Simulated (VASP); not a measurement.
# GdLuAl4 (F-43m) in VASP: single point with PBEsol

Aim: the single point of GdLuAl4 with PBEsol.

All numbers are computed with VASP 6.6.1; they aren't measurements. Logs are shortened: lines on timing, memory, paths and dates and some standing lists are left out, and cuts for length are marked.

### Step 1. The cell of the first run

Symmetry: F-43m, No. 216, cubic system. The conventional cell has a = 7.754 Å, b = 7.754 Å, c = 7.754 Å, α = 90.00°, β = 90.00°, γ = 90.00°. Al (site symmetry 3m) has 6 Al at 2.74 Å and 3 Lu at 3.21 Å and 3 Gd at 3.21 Å within 3.6 Å. Within 4.2 Å of Gd (site symmetry -43m) lie 12 Al at 3.21 Å and 4 Lu at 3.36 Å. Within 4.2 Å of Lu (site symmetry -43m) lie 12 Al at 3.21 Å and 4 Gd at 3.36 Å.

### Step 2. Single point, PBEsol, collinear spin, ferromagnetic start

INCAR

```
PREC = Accurate ; ENCUT = 520
EDIFF = 1E-6 ; ISMEAR = 0
SIGMA = 0.05 ; LREAL = False
LASPH = True ; NELM = 150
ALGO = Normal ; ISIF = 2
LWAVE = False ; LCHARG = False
ISPIN = 2 ; MAGMOM = 0 0 0 0 7.86 0
LORBIT = 11 ; LMAXMIX = 6
GGA = PS ; NBANDS = 40
```

KPOINTS

```
Automatic mesh
0
Gamma
  8 8 8
```

POSCAR

```
GdLuAl4
1.0
    0.0000000000      3.8768248788      3.8768248788
    3.8768248788      0.0000000000      3.8768248788
    3.8768248788      3.8768248788      0.0000000000
Al Gd Lu
4 1 1
Direct
    0.6251003823      0.1246988532      0.6251003823
    0.6251003823      0.6251003823      0.1246988532
    0.6251003823      0.6251003823      0.6251003823
    0.1246988532      0.6251003823      0.6251003823
    0.2500000000      0.2500000000      0.2500000000
    0.0000000000      0.0000000000      0.0000000000
```

Potentials or basis: VASP PAW PBE potentials, release 64 (Al, Gd, Lu).

On the command line:

```
$ cat potpaw_PBE.64/Al/POTCAR potpaw_PBE.64/Gd/POTCAR potpaw_PBE.64/Lu/POTCAR > POTCAR
$ mpirun -np 1 vasp_std > vasp.out
```

OUTCAR:

```text
PREC = Accurate
   ENCUT = 520
   EDIFF = 1E-6
   ISMEAR = 0
   LREAL = False
   LASPH = True
   NELM = 150
   ISIF = 2
   ISPIN = 2
   LORBIT = 11
   GGA = PS

 ion  position               nearest neighbor table
   1  0.625  0.125  0.625-   2 2.74   3 2.74   4 2.74   2 2.74   3 2.74   4 2.74   6 3.21   6 3.21
                             6 3.21   5 3.21   5 3.21   5 3.21
   2  0.625  0.625  0.125-   1 2.74   3 2.74   4 2.74   3 2.74   1 2.74   4 2.74   6 3.21   6 3.21
                             6 3.21   5 3.21   5 3.21   5 3.21
   3  0.625  0.625  0.625-   1 2.74   2 2.74   4 2.74   2 2.74   1 2.74   4 2.74   6 3.21   6 3.21
                             6 3.21   5 3.21   5 3.21   5 3.21
   4  0.125  0.625  0.625-   1 2.74   2 2.74   3 2.74   3 2.74   2 2.74   1 2.74   6 3.21   6 3.21
                             6 3.21   5 3.21   5 3.21   5 3.21
   5  0.250  0.250  0.250-   4 3.21   1 3.21   2 3.21   1 3.21   4 3.21   2 3.21   3 3.21   3 3.21
                             3 3.21   1 3.21   2 3.21   4 3.21   6 3.36   6 3.36   6 3.36   6 3.36
   6  0.000  0.000  0.000-   1 3.21   2 3.21   4 3.21   3 3.21   3 3.21   3 3.21   1 3.21   1 3.21
                             4 3.21   2 3.21   2 3.21   4 3.21   5 3.36   5 3.36   5 3.36   5 3.36

  LATTYP: Found a face centered cubic cell.
 ALAT       =     7.7536497576

  Lattice vectors:

 A1 = (   0.0000000000,   3.8768248788,   3.8768248788)
 A2 = (   3.8768248788,   0.0000000000,   3.8768248788)
 A3 = (   3.8768248788,   3.8768248788,   0.0000000000)

Analysis of symmetry for initial positions (statically):
=====================================================================
 Subroutine PRICEL returns:
 Original cell was already a primitive cell.

 Routine SETGRP: Setting up the symmetry group for a
 face centered cubic supercell.

 Subroutine GETGRP returns: Found 24 space group operations
 (whereof 24 operations were pure point group operations)
 out of a pool of 48 trial point group operations.

The static configuration has the point symmetry T_d .

Analysis of symmetry for dynamics (positions and initial velocities):
=====================================================================
 Subroutine PRICEL returns:
 Original cell was already a primitive cell.

 Routine SETGRP: Setting up the symmetry group for a
 face centered cubic supercell.

 Subroutine GETGRP returns: Found 24 space group operations
 (whereof 24 operations were pure point group operations)
 out of a pool of 48 trial point group operations.

The dynamic configuration has the point symmetry T_d .

Analysis of structural, dynamic, and magnetic symmetry:
=====================================================================
 Subroutine PRICEL returns:
 Original cell was already a primitive cell.

 Routine SETGRP: Setting up the symmetry group for a
 face centered cubic supercell.

 Subroutine GETGRP returns: Found 24 space group operations
 (whereof 24 operations were pure point group operations)
 out of a pool of 48 trial point group operations.

The overall configuration has the point symmetry T_d .

 Subroutine INISYM returns: Found 24 space group operations
 (whereof 24 operations are pure point group operations),
 and found     1 'primitive' translations

----------------------------------------------------------------------------------------

                                     Primitive cell

  volume of cell :     116.5356

  direct lattice vectors                    reciprocal lattice vectors
     0.000000000  3.876824879  3.876824879    -0.128971521  0.128971521  0.128971521
     3.876824879  0.000000000  3.876824879     0.128971521 -0.128971521  0.128971521
     3.876824879  3.876824879  0.000000000     0.128971521  0.128971521 -0.128971521

  length of vectors
     5.482658323  5.482658323  5.482658323     0.223385227  0.223385227  0.223385227

  position of ions in fractional coordinates (direct lattice)
     0.625100382  0.124698853  0.625100382
     0.625100382  0.625100382  0.124698853
     0.625100382  0.625100382  0.625100382
     0.124698853  0.625100382  0.625100382
     0.250000000  0.250000000  0.250000000
     0.000000000  0.000000000  0.000000000

  ion indices of the primitive-cell ions
   primitive index   ion index
                 1           1
                 2           2
                 3           3
                 4           4
                 5           5
                 6           6

----------------------------------------------------------------------------------------

 KPOINTS: Automatic mesh

Automatic generation of k-mesh.
 Grid dimensions read from file:
 generate k-points for:    8    8    8

 Generating k-lattice:

  Cartesian coordinates                     Fractional coordinates (reciprocal lattice)
    -0.016121440  0.016121440  0.016121440     0.125000000  0.000000000  0.000000000
     0.016121440 -0.016121440  0.016121440     0.000000000  0.125000000  0.000000000
     0.016121440  0.016121440 -0.016121440     0.000000000  0.000000000  0.125000000

  Length of vectors
     0.027923153  0.027923153  0.027923153

  Shift w.r.t. Gamma in fractional coordinates (k-lattice)
     0.000000000  0.000000000  0.000000000

 Subroutine IBZKPT returns following result:
 ===========================================

 Found     29 irreducible k-points:

 Following reciprocal coordinates:
            Coordinates               Weight
  0.000000  0.000000  0.000000      1.000000
  0.125000  0.000000  0.000000      8.000000
  0.250000  0.000000  0.000000      8.000000
  0.375000  0.000000  0.000000      8.000000
  0.500000  0.000000  0.000000      4.000000
  0.125000  0.125000  0.000000      6.000000
[... 16 lines left out ...]
  0.500000  0.250000  0.125000     48.000000
 -0.375000  0.250000  0.125000     24.000000
 [... further k-points ...]
   k-points           NKPTS =     29   k-points in BZ     NKDIM =     29   number of bands    NBANDS=     40
   number of dos      NEDOS =    301   number of ions     NIONS =      6
   total plane-waves  NPLWV =  74088
   dimension x,y,z NGX =    42 NGY =   42 NGZ =   42
   dimension x,y,z NGXF=    84 NGYF=   84 NGZF=   84
   ions per type =               4   1   1
   NGX,Y,Z   is equivalent  to a cutoff of  12.74, 12.74, 12.74 a.u.
   NGXF,Y,Z  is equivalent  to a cutoff of  25.47, 25.47, 25.47 a.u.
 SYSTEM =  unknown system
   PREC   = accura    normal or accurate (medium, high low for compatibility)
   ISTART =      0    job   : 0-new  1-cont  2-samecut
   ICHARG =      2    charge: 1-file 2-atom 10-const
   ISPIN  =      2    spin polarized calculation?
   LNONCOLLINEAR =      F non collinear calculations
   LSORBIT =      F    spin-orbit coupling
   LASPH  =      T    aspherical Exc in radial PAW
   ENCUT  =  520.0 eV  38.22 Ry    6.18 a.u.  10.19 10.19 10.19*2*pi/ulx,y,z
   NELM   =    150;   NELMIN=  2; NELMDL= -5     # of ELM steps
   EDIFF  = 0.1E-05   stopping-criterion for ELM
   LREAL  =      F    real-space projection
   EDIFFG = 0.1E-04   stopping-criterion for IOM
   NSW    =      0    number of steps for IOM
   IBRION =     -1    ionic relax: 0-MD 1-quasi-New 2-CG
   NFREE  =      0    steps in history (QN), initial steepest desc. (CG)
   ISIF   =      2    stress and relaxation
   ISYM   =      2    0-nonsym 1-usesym 2-fastsym
   POTIM  = 0.5000    time-step for ionic-motion
   TEBEG  =    0.0;   TEEND  =   0.0 temperature during run
   PSTRESS=    0.0 pullay stress
   NELECT =      55.0000    total number of electrons
   NUPDOWN=      -1.0000    fix difference up-down
   EMIN   =  10.00;   EMAX   =-10.00  energy-range for DOS
   EFERMI =   0.00;   METHOD = LEGACY
   ISMEAR =     0;   SIGMA  =   0.05  broadening in eV -4-tet -1-fermi 0-gaus
   EFERMI_NEDOS =   21; number of points for ismear=-14 and -15
   IALGO  =     38    algorithm
   IMIX   =      4    mixing-type and parameters
     AMIX     =   0.40;   BMIX     =  1.00
     AMIX_MAG =   1.60;   BMIX_MAG =  1.00
  volume/ion in A,a.u.               =      19.42       131.07
  Fermi-wavevector in a.u.,A,eV,Ry     =   1.274607  2.408657 22.104329  1.624622
  Thomas-Fermi vector in A             =   2.407365
   LORBIT       =     11    0 simple, 1 ext, 2 COOP (PROOUT), +10 PAW based schemes
   GGA     = PS    functional components
   LHFCALC =     F    Hartree Fock is set to
   AEXX    =    0.0000 exact exchange contribution
   IVDW    =     0    specifies the selected vdW correction
   LEPSILON=     F    determine dielectric tensor
   LRPA    =     F    only Hartree local field effects (RPA)
 spin polarized calculation
 Gauss-broadening in eV      SIGMA  =   0.05
  energy-cutoff  :      520.00
  volume of cell :      116.54
 maximum number of plane-waves:      3156
 NGX is ok and might be reduce to    42
   NGX = 21   NGY = 21   NGZ = 21

 number of electron      54.9999994 magnetization       7.6559897

 Free energy of the ion-electron system (eV)
  ---------------------------------------------------
  ext. energy  EPLUGINS =         0.00000000
  ---------------------------------------------------
  free energy    TOTEN  =       -36.41539274 eV

  energy without entropy =      -36.41152261  energy(sigma->0) =      -36.41345768

 E-fermi :   5.7850     XC(G=0): -10.7709

 val. band max:        5.7609375613   @ k =   0.3750   0.0000   0.0000
 cond. band min:       5.7937250592   @ k =  -0.3750   0.1250   0.0000
 fundamental gap:      0.0327874978
 Fermi energy:         5.7849518117

 spin component 1

 k-point     1 :       0.0000    0.0000    0.0000
  band No.  band energies     occupation
      1     -50.2326      1.00000
      2     -38.9139      1.00000
      3     -20.9313      1.00000
      4     -20.9312      1.00000
      5     -20.9312      1.00000
      6     -16.3704      1.00000
[... 31 lines left out ...]
     38       9.9298      0.00000
     39      10.2903      0.00000
[... 964 lines left out ...]
     38       9.3959      0.00000
     39       9.9606      0.00000

 [... further k-points ...]

 spin component 2

 k-point     1 :       0.0000    0.0000    0.0000
  band No.  band energies     occupation
      1     -50.2040      1.00000
      2     -35.7267      1.00000
      3     -20.8861      1.00000
      4     -20.8861      1.00000
      5     -20.8861      1.00000
      6     -14.0831      1.00000
[... 31 lines left out ...]
     38      10.4042      0.00000
     39      10.6413      0.00000
[... 964 lines left out ...]
     38       9.8683      0.00000
     39      10.3430      0.00000

 [... further k-points ...]

 [bands above 39 left out]

------------------------ aborting loop because EDIFF is reached ----------------------------------------

  FORCE on cell =-STRESS in cart. coord.  units (eV):
  Direction    XX          YY          ZZ          XY          YZ          ZX
  --------------------------------------------------------------------------------------
  -------------------------------------------------------------------------------------
  Total        0.0636772      0.0636772      0.0636772      0.0000000      0.0000000      0.0000000
  in kB        0.8754589      0.8754589      0.8754589      0.0000000      0.0000000      0.0000000
  external PRESSURE =       0.8754589 kB  Pullay stress =       0.0000000 kB

 VOLUME and BASIS-vectors are now :
 -----------------------------------------------------------------------------
  energy-cutoff  :      520.00
  volume of cell :      116.54
      direct lattice vectors                 reciprocal lattice vectors
     0.000000000  3.876824879  3.876824879    -0.128971521  0.128971521  0.128971521
     3.876824879  0.000000000  3.876824879     0.128971521 -0.128971521  0.128971521
     3.876824879  3.876824879  0.000000000     0.128971521  0.128971521 -0.128971521

 POSITION                                       TOTAL-FORCE (eV/Angst)
 -----------------------------------------------------------------------------------
      2.90684      4.84681      2.90684         0.000357     -0.000357      0.000357
      2.90684      2.90684      4.84681         0.000357      0.000357     -0.000357
      4.84681      4.84681      4.84681        -0.000357     -0.000357     -0.000357
      4.84681      2.90684      2.90684        -0.000357      0.000357      0.000357
      1.93841      1.93841      1.93841         0.000000     -0.000000     -0.000000
      0.00000      0.00000      0.00000         0.000000     -0.000000     -0.000000
 -----------------------------------------------------------------------------------
    total drift:                                0.000000      0.000000     -0.000000

  FREE ENERGIE OF THE ION-ELECTRON SYSTEM (eV)
  ---------------------------------------------------
  free  energy   TOTEN  =       -36.4153927425 eV

  energy  without entropy=      -36.4115226089  energy(sigma->0) =      -36.41345768

 total charge

# of ion       s       p       d       f       tot
--------------------------------------------------
    1        0.413   0.395   0.000   0.000   0.808
    2        0.413   0.395   0.000   0.000   0.808
    3        0.413   0.395   0.000   0.000   0.808
    4        0.413   0.395   0.000   0.000   0.808
    5        2.040   5.580   0.652   6.973  15.245
    6        2.268   6.064   0.913  13.962  23.207
--------------------------------------------------
tot          5.962  13.223   1.565  20.935  41.684

 magnetization (x)

# of ion       s       p       d       f       tot
--------------------------------------------------
    1       -0.006   0.004   0.000   0.000  -0.001
    2       -0.006   0.004   0.000   0.000  -0.001
    3       -0.006   0.004   0.000   0.000  -0.001
    4       -0.006   0.004   0.000   0.000  -0.001
    5        0.003  -0.057   0.188   6.802   6.935
    6        0.005   0.011   0.071   0.002   0.090
--------------------------------------------------
tot         -0.014  -0.030   0.259   6.804   7.019
```

It took 26 min on 1 thread of Intel Xeon Platinum 8375C at 2.90GHz (Ice Lake), shared host; peak memory 0.48 GiB.

Results:

| Property | Result |
| --- | --- |
| Free energy | -36.4154 eV |
| Pressure | 0.1 GPa |
| Net moment | 7.66 μB per cell |
| Site moments | Al -0.00; Gd +6.93; Lu +0.09 μB |
| Valence electrons inside the program's atomic spheres | Al 0.81; Gd 15.24; Lu 23.21 |

Caveat: the PAW data sets were made with another functional, which shifts forces and pressure a little; spin-orbit coupling is left out, which moves the levels of the heavy elements; semilocal functionals describe open f shells poorly, which spoils levels, moments and volumes. The state reached can hang on the start; a lower one may exist.
